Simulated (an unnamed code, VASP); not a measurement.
## Cross-check of SnSeS between VASP and the unnamed code

One calculation is typed for both programs; each brings its own data sets. How far apart do they land? Of the first pair: The structure shown is the start of the unnamed-code relaxation below; VASP solves that cell, so the two are compared at the walk's first step.

Main program and level: unnamed code; plane waves, with VASP 6.6.1 beside it; PBE.

### Step 1. The starting structure

The cell holds 3 atoms: 1 Sn, 1 Se and 1 S. Its edges and angles: a = 3.675 Å, b = 3.675 Å, c = 29.694 Å, α = 90.0°, β = 90.0°, γ = 120.0°. As first built, before any earlier steps moved the atoms or strained the cell (in the runner's words): the Se of the upper face replaced by S in a single layer of SnSe2. Vacuum lies along c. The height across the vacuum is the one that the program set for its solve, not the one typed.

Coordinates:

```cif
data_structure
_symmetry_space_group_name_H-M 'P 1'
_symmetry_Int_Tables_number 1
_cell_length_a 3.6753
_cell_length_b 3.6753
_cell_length_c 29.6938
_cell_angle_alpha 90.000
_cell_angle_beta 90.000
_cell_angle_gamma 120.000
_cell_volume 347.35
loop_
_atom_site_label
_atom_site_type_symbol
_atom_site_fract_x
_atom_site_fract_y
_atom_site_fract_z
_atom_site_occupancy
Sn1 Sn 0.00000 0.00000 0.32087 1
Se2 Se 0.33333 0.66667 0.27125 1
S3 S 0.66667 0.33333 0.37049 1
```

### Step 2. The unnamed code: relaxation, PBE

The unnamed code runs on its default PAW (the set named soft_2) files.

The two programs are compared at the cell with which this relaxation starts, whose forces are those of its first step.

File input.yaml:

```yaml
crystal:
  lattice:
    - [3.67525198, 0.0, 0.0]
    - [-1.83762599, 3.18286158, 0.0]
    - [0.0, 0.0, 19.055728]
  atoms:
    - { symbol: Sn, position: [0.0, 0.0, 0.5] }
    - { symbol: Se, position: [0.33333333, 0.66666667, 0.42267724] }
    - { symbol: S, position: [0.66666667, 0.33333333, 0.57732276] }
  periodic: [true, true, false]
kpoints:
  mp_grid: { grid: [8, 8, 1] }
scf:
  occupations: { method: fermi_dirac, width: 0.05 }
hamiltonian:
  xc: pbe
  pseudopotentials: { kind: paw }
output:
  forces: true
  stress: true
relax:
  f_tol: 0.02
  max_steps: 50
  cell: {}
```

The run is started by

```bash
$ dft run input.yaml --threads 4 --pin off --max-ram 8192MiB --backend cpu --events-out ev --progress --plain --runs-dir out
```

Numbers of over 12 decimals in the logs are rounded to 6 here.

What it wrote:

```text
Warning: crystal.periodic: the lattice vector that does not repeat stood 0.000° off the slab's normal, 19.056 Å along it as the deck builds it. The run solves the slab on a vector along the normal, 29.694 Å long, with every atom where it was (on the deck's vector they left 16.11 Å outside them, and the widest stretch free of ions among them is 1.47 Å). A fractional position that the run reports is one of the run's ce [...]
crystal.periodic: the lattice vector that does not repeat stood 0.000° off the slab's normal, 19.056 Å along it as the deck builds it. The run solves the slab on a vector along the normal, 29.694 Å long, with every atom where it was (on the deck's vector they left 16.11 Å outside them, and the widest stretch free of ions among them is 1.47 Å). A fractional position that the run reports is one of the run's cell, which [...]
Engine: dft, x86_64-unknown-linux-gnu
Pseudopotentials: kind: paw
Pseudopotential: Sn, paw, valence charge 14, recommended cutoff 420 eV (normal), Sn.paw
Pseudopotential: Se, paw, valence charge 16, recommended cutoff 420 eV (normal), Se.paw
Pseudopotential: S, paw, valence charge 6, recommended cutoff 420 eV (normal), S.paw
Functional definition: PBE
  parameter kappa = 0.804
  parameter beta = 0.066725
  exchange = pbe_x(kappa = kappa, mu = beta*pi^2/3)
  correlation = pbe_c(beta = beta)
Crystal: 3 atoms, lattice volume = 347.352 Å³
Basis set: ecut = 420 eV, 6783 PW (Γ), exchange–correlation on 50×50×400 points (8 copies of the dense FFT grid, shifted against one another)
Bands: 22, of which v1, the nominal top of the filled ones, is band 18 counted from 1 (17 counted from 0)
Symmetry: 6 space group operations
Space group: P3m1 (ITA 156), of the structure as read, at distance tolerance 7.0e-5 Å
k-points: 10 of 64 (time reversal used)
Non-local potential: Sn, projectors of the file, l = 0: 2, l = 1: 2, l = 2: 2, l = 3: 2
Non-local potential: Se, projectors of the file, l = 0: 2, l = 1: 2, l = 2: 3, l = 3: 1
Non-local potential: S, projectors of the file, l = 0: 2, l = 1: 2, l = 2: 2
PAW form: soft (Blöchl's): semilocal exchange-correlation on the pseudo side does not see the compensation charge
PAW one-centre angular grid: Sn, 590 points (default); XC on 64 Gauss nodes
PAW one-centre angular grid: Se, 590 points (default); XC on 64 Gauss nodes
PAW one-centre angular grid: S, 110 points (default); XC on 64 Gauss nodes
Initial density: superposition of atomic densities (neutral atoms: chi_scale 0, normalization atom), corrected by the library's trained network
Initial wavefunctions: pseudopotential atomic-orbital guess
Functional: x = pbe(κ = 0.804, μ = 0.219515), c = pbe(β = 0.066725)
SCF iter   1: F=—  HF=-12396.158646 eV  |F-HF|=—  |Δ(HF+E_count)|=         —  Δρ=9.32e-4  dr2=1.64e-2  ethr=1.77e-3  ⟨swp⟩=14.8  Hψ=1853  notcnv=0
[...]
iter 1 solved again at ethr=5.57e-5 eV; its pass at ethr=3.10e-3 eV (dr2=2.01e-2 eV) is discarded
SCF iter   1: F=—  HF=-12396.388449 eV  |F-HF|=—  |Δ(HF+E_count)|=         —  Δρ=8.39e-4  dr2=2.00e-2  ethr=5.57e-5  ⟨swp⟩=2.3  Hψ=1483  notcnv=0
preconditioner: auto → none  [insulator: Δε(μ)=0.927 eV  Ē_g=9.355 eV  σ=0.050 eV  W_gap=1.00  n_scr=16 (ndim 8)  ℏωp=7.7 eV  f_vac=0.771  D(μ)=0.00/eV (n_scr^D=0)  ε∞_Penn≈1.7]
SCF iter   2: F=—  HF=-12396.410791 eV  |F-HF|=—  |Δ(HF+E_count)|=   2.23e-2  Δρ=2.46e-3  dr2=2.42e-1  ethr=5.57e-5  ⟨swp⟩=4.2  Hψ=491  notcnv=0  recentre
SCF iter   3: F=—  HF=-12396.385943 eV  |F-HF|=—  |Δ(HF+E_count)|=   2.48e-2  Δρ=5.40e-4  dr2=2.27e-3  ethr=5.57e-5  ⟨swp⟩=4.4  Hψ=447  notcnv=0
SCF iter   4: F=—  HF=-12396.385584 eV  |F-HF|=—  |Δ(HF+E_count)|=   3.60e-4  Δρ=1.21e-4  dr2=1.08e-4  ethr=6.31e-6  ⟨swp⟩=2.3  Hψ=327  notcnv=0
SCF iter   5: F=—  HF=-12396.385515 eV  |F-HF|=—  |Δ(HF+E_count)|=   6.88e-5  Δρ=6.54e-5  dr2=1.90e-5  ethr=2.99e-7  ⟨swp⟩=2.8  Hψ=390  notcnv=0
SCF iter   6: F=—  HF=-12396.385515 eV  |F-HF|=—  |Δ(HF+E_count)|=   1.86e-7  Δρ=3.78e-5  dr2=1.49e-5  ethr=5.27e-8  ⟨swp⟩=2.9  Hψ=389  notcnv=0
SCF iter   7: F=—  HF=-12396.385512 eV  |F-HF|=—  |Δ(HF+E_count)|=   3.50e-6  Δρ=1.56e-5  dr2=1.59e-6  ethr=4.14e-8  ⟨swp⟩=2.7  Hψ=332  notcnv=0
SCF iter   8: F=-12396.385511 eV  HF=-12396.385511 eV  |F-HF|=1.20e-7  |Δ(HF+E_count)|=   5.17e-7  Δρ=3.72e-6  dr2=1.45e-7  ethr=8.33e-10  ⟨swp⟩=5.3  Hψ=1195  notcnv=0
SCF 4 converged in 8 iterations: F = -12396.385511 eV  dr2 = 1.45e-7
relax step   4: F+E_penalty+E_count = -12396.38551088 eV  Δ(F+E_penalty+E_count) = +9.911e-4 eV  max|allowed force component| = 2.524e-1 eV/Å  Δτ_max = 0.0243 Å  P = -0.189 N/m  Ω = 368.732 Å³  energy of the carried Pulay correction = -1.216e-3 eV  fix = [c, alpha, beta]  (8 SCF iters, dr2 threshold 3.00e-7 eV, rejected (line search))
[...]
relax step   5: F+E_penalty+E_count = -12396.38883897 eV  Δ(F+E_penalty+E_count) = -2.337e-3 eV  max|allowed force component| = 6.269e-3 eV/Å  Δτ_max = 0.0111 Å  P = -0.040 N/m  Ω = 368.864 Å³  energy of the carried Pulay correction = -1.223e-3 eV  fix = [c, alpha, beta]  reactions: c -0.000 N/m  (13 SCF iters, accepted)
[...]
relax step   6: F+E_penalty+E_count = -12396.38997052 eV  Δ(F+E_penalty+E_count) = -1.132e-3 eV  max|allowed force component| = 7.039e-3 eV/Å  Δτ_max = 0.0000 Å  P = -0.043 N/m  Ω = 368.864 Å³  fix = [c, alpha, beta]  reactions: c -0.000 N/m  stress off target by 4.31e-2 N/m on what of the cell is left free  SCF on the basis re-selected at this cell (its energy is not comparable with the rows above)  (9 SCF iters)
basis re-selected at this cell: Δ(F+E_penalty+E_count) = -1.132e-3 eV, ΔP = -0.003 N/m vs the last step (what re-selecting the basis moved, of the pressure what is left beyond the Pulay correction that the steps carried, after the strain that the cell walked since its last selection, with what the two solves' SCF thresholds leave and, on support functions, any second-order correction that the steps lacked; it is no measure of the basis error at this ecutwfc). The dense FFT grid was sized anew with the basis: this SCF ran on 27×27×200 points, the steps before it on 25×25×200, so part of this shift can come from that change (see relax.cell in the input reference). [rest of the remark cut]
SCF converged after 9 iterations
Free energy (F): -12396.389971 eV
Harris-Foulkes:  -12396.389971 eV  (|F-HF|=4.81e-9)
Internal energy: -12396.389961 eV  (E = F + TS)
E sigma→0 (E₀):  -12396.389966 eV
Entropy (-TS):   -0.000009 eV (-0.003 meV/atom)
Fermi energy:    -5.749611 eV
--- Per-component energies (eV) ---
  E_band       = -979.955069
  E_kinetic    = 410.923440
  E_local      = -60168.961333  (includes V_loc(G=0)·N_el)
  E_nonlocal   = -597.913963
  E_hartree    = 29902.250852
  E_xc         = -581.388814
  E_vxc        = -278.809803  (∫ρ·V_xc dr)
  E_paw        = -6653.321275  (= ΣΔE_a)
  E_vpaw       = -149.694445  (= ΣTr[D̂ρ^β])
  E_aug_tail   = -0.000610  (compensation charges beyond the density's cutoff)
  E_ewald      = 25292.021744
  E_smearing   = -0.000009  (= −TS)
  E_closure    = -0.000000  (closes the sum)
  Σ components = -12396.389971   (vs F -12396.389971, Δ=0.00e0)
--- Forces (eV/Å), atoms counted from 1 ---
  atom   1  Sn    -0.00000000    -0.00000000    -0.00210181
  atom   2  Se    -0.00000000    -0.00000000     0.00703911
  atom   3  S      0.00000000     0.00000000    -0.00493658
  max |Σ_I F_I| component: 7.14e-7 eV/Å
--- 2D stress c σ (N/m, compression-positive) ---
       -0.043129       0.000000       0.000000
        0.000000      -0.043129       0.000000
        0.000000       0.000000      -0.000000
  P = ½ c Tr σ = -0.0431 N/m
--- Relaxed structure (5 steps of the walk, 4 accepted, 1 SCFs on fresh bases) ---
  F+E_penalty+E_count = -12396.38997052 eV   max|allowed force component| = 7.039e-3 eV/Å   (the final SCF, on the basis selected at the relaxed cell)
  cell:  # Å, volume = 368.8639 Å³
    - [3.787347, 0, 0]
    - [-1.893674, 3.279939, 0]
    - [0, 0, 29.693766]
  atoms:
    - { symbol: Sn, position: [1.0579530991158107e-18, 0, 0.322640] }
    - { symbol: Se, position: [0.333333, 0.666667, 0.268249] }
    - { symbol: S, position: [0.666667, 0.333333, 0.371724] }
```

Wall time 7.7 s (4 threads of AMD EPYC 9R45 (Zen 5), shared host); peak memory 0.69 GiB.

### Step 3. VASP: single point, PBE, start cell, pair 1

The same cell, functional, mesh and smearing now go to VASP, with its own data sets.

Lines of VASP's logs that name or quote its potential files are left out.

File INCAR:

```
SYSTEM = SnSeS
PREC = Accurate
ENCUT = 400
EDIFF = 1E-06
NELM = 120
ISMEAR = -1
SIGMA = 0.05
LREAL = .FALSE.
ALGO = Normal
GGA = PE
NBANDS = 19
LORBIT = 11
LWAVE = .FALSE.
LCHARG = .FALSE.
ISIF = 2
LDIPOL = .TRUE.
IDIPOL = 3
DIPOL = 0.5 0.5 0.321
LVHAR = .TRUE.
LASPH = .TRUE.
GGA_COMPAT = .FALSE.
EFERMI = MIDGAP
NELMDL = -8
KPAR = 2
```

File POSCAR:

```
SnSeS
1.0
    3.6752520000      0.0000000000      0.0000000000
   -1.8376260000      3.1828620000      0.0000000000
    0.0000000000      0.0000000000     29.6937660000
Sn Se S
1 1 1
Direct
    0.0000000000      0.0000000000      0.3208708522
    0.3333333333      0.6666666667      0.2712496286
    0.6666666667      0.3333333333      0.3704920757
```

File KPOINTS:

```
Automatic mesh
0
Gamma
8 8 1
0 0 0
```

The projector-augmented-wave data sets are Sn_d, Se and S (PBE family, release 64).

The run is started by

```bash
$ mpirun -np 2 vasp_std
```

What it wrote:

```text
[banner, memory and clock lines left out]
running    2 mpi-ranks, on    1 nodes
 distrk:  each k-point on    1 cores,    2 groups
 distr:  one band on    1 cores,    1 groups

 POSCAR found type information on POSCAR SnSeS
 POSCAR found :  3 types and       3 ions
 LDA part: xc-table for (Slater+PW92), standard interpolation
 POSCAR, INCAR and KPOINTS ok, starting setup
 FFT: planning ... GRIDC
 FFT: planning ... GRID_SOFT
 FFT: planning ... GRID
 WAVECAR not read
 entering main loop
       N       E                     dE             d eps       ncg     rms          rms(c)
DAV:   1     0.167908287989E+03    0.16791E+03   -0.94811E+03   460   0.850E+02
DAV:   2     0.699430672275E+01   -0.16091E+03   -0.15637E+03   502   0.215E+02
DAV:   3    -0.121676170883E+02   -0.19162E+02   -0.19106E+02   466   0.875E+01
DAV:   4    -0.127044444270E+02   -0.53683E+00   -0.53613E+00   559   0.177E+01
DAV:   5    -0.127139644463E+02   -0.95200E-02   -0.95191E-02   572   0.226E+00
DAV:   6    -0.127141673812E+02   -0.20293E-03   -0.20293E-03   567   0.257E-01
DAV:   7    -0.127141705943E+02   -0.32131E-05   -0.32130E-05   570   0.333E-02
DAV:   8    -0.127141706717E+02   -0.77419E-07   -0.77074E-07   477   0.480E-03    0.735E+00
DAV:   9    -0.122891180943E+02    0.42505E+00   -0.11104E+00   594   0.104E+01    0.525E+00
DAV:  10    -0.122693841881E+02    0.19734E-01   -0.48476E-01   450   0.463E+00    0.107E+00
DAV:  11    -0.122604051489E+02    0.89790E-02   -0.50046E-02   506   0.225E+00    0.450E-01
DAV:  12    -0.122598793669E+02    0.52578E-03   -0.88162E-03   504   0.611E-01    0.167E-01
DAV:  13    -0.122599581565E+02   -0.78790E-04   -0.98748E-04   505   0.317E-01    0.812E-02
DAV:  14    -0.122599921503E+02   -0.33994E-04   -0.15707E-04   517   0.803E-02    0.327E-02
DAV:  15    -0.122600253454E+02   -0.33195E-04   -0.30276E-05   516   0.409E-02    0.133E-02
DAV:  16    -0.122600607869E+02   -0.35441E-04   -0.78272E-06   498   0.165E-02    0.542E-03
DAV:  17    -0.122600999907E+02   -0.39204E-04   -0.28885E-06   400   0.725E-03    0.392E-03
DAV:  18    -0.122601393602E+02   -0.39369E-04   -0.13558E-06   387   0.495E-03    0.192E-03
DAV:  19    -0.122602020513E+02   -0.62691E-04   -0.75908E-06   370   0.735E-03    0.215E-03
DAV:  20    -0.122602130575E+02   -0.11006E-04   -0.37422E-07   439   0.272E-03    0.617E-04
DAV:  21    -0.122602183731E+02   -0.53155E-05   -0.64400E-08   442   0.122E-03    0.855E-04
DAV:  22    -0.122602221082E+02   -0.37351E-05   -0.46863E-08   428   0.905E-04    0.259E-04
DAV:  23    -0.122602242145E+02   -0.21063E-05   -0.46815E-08   423   0.859E-04    0.172E-04
DAV:  24    -0.122602248688E+02   -0.65434E-06   -0.41301E-09   391   0.292E-04
   1 F= -.12260225E+02 E0= -.12260225E+02  d E =-.322470E-06
```

(Continued in part 2 of 2.)

[Lines on the potential files, build, host, timing and source positions are cut from VASP's logs without a mark.]

[Logs are printed without paths, hosts, clocks, repeated set-up lines and the standing remarks that a program may print on its own settings, such as how far it seeks lower states.]

[Hosts, paths, dates, database ids (printed as entryN), source tags and the programs' standing remarks are cut or masked in the printed files.]

[VASP runs that did not converge can be left out without a line of their own.]
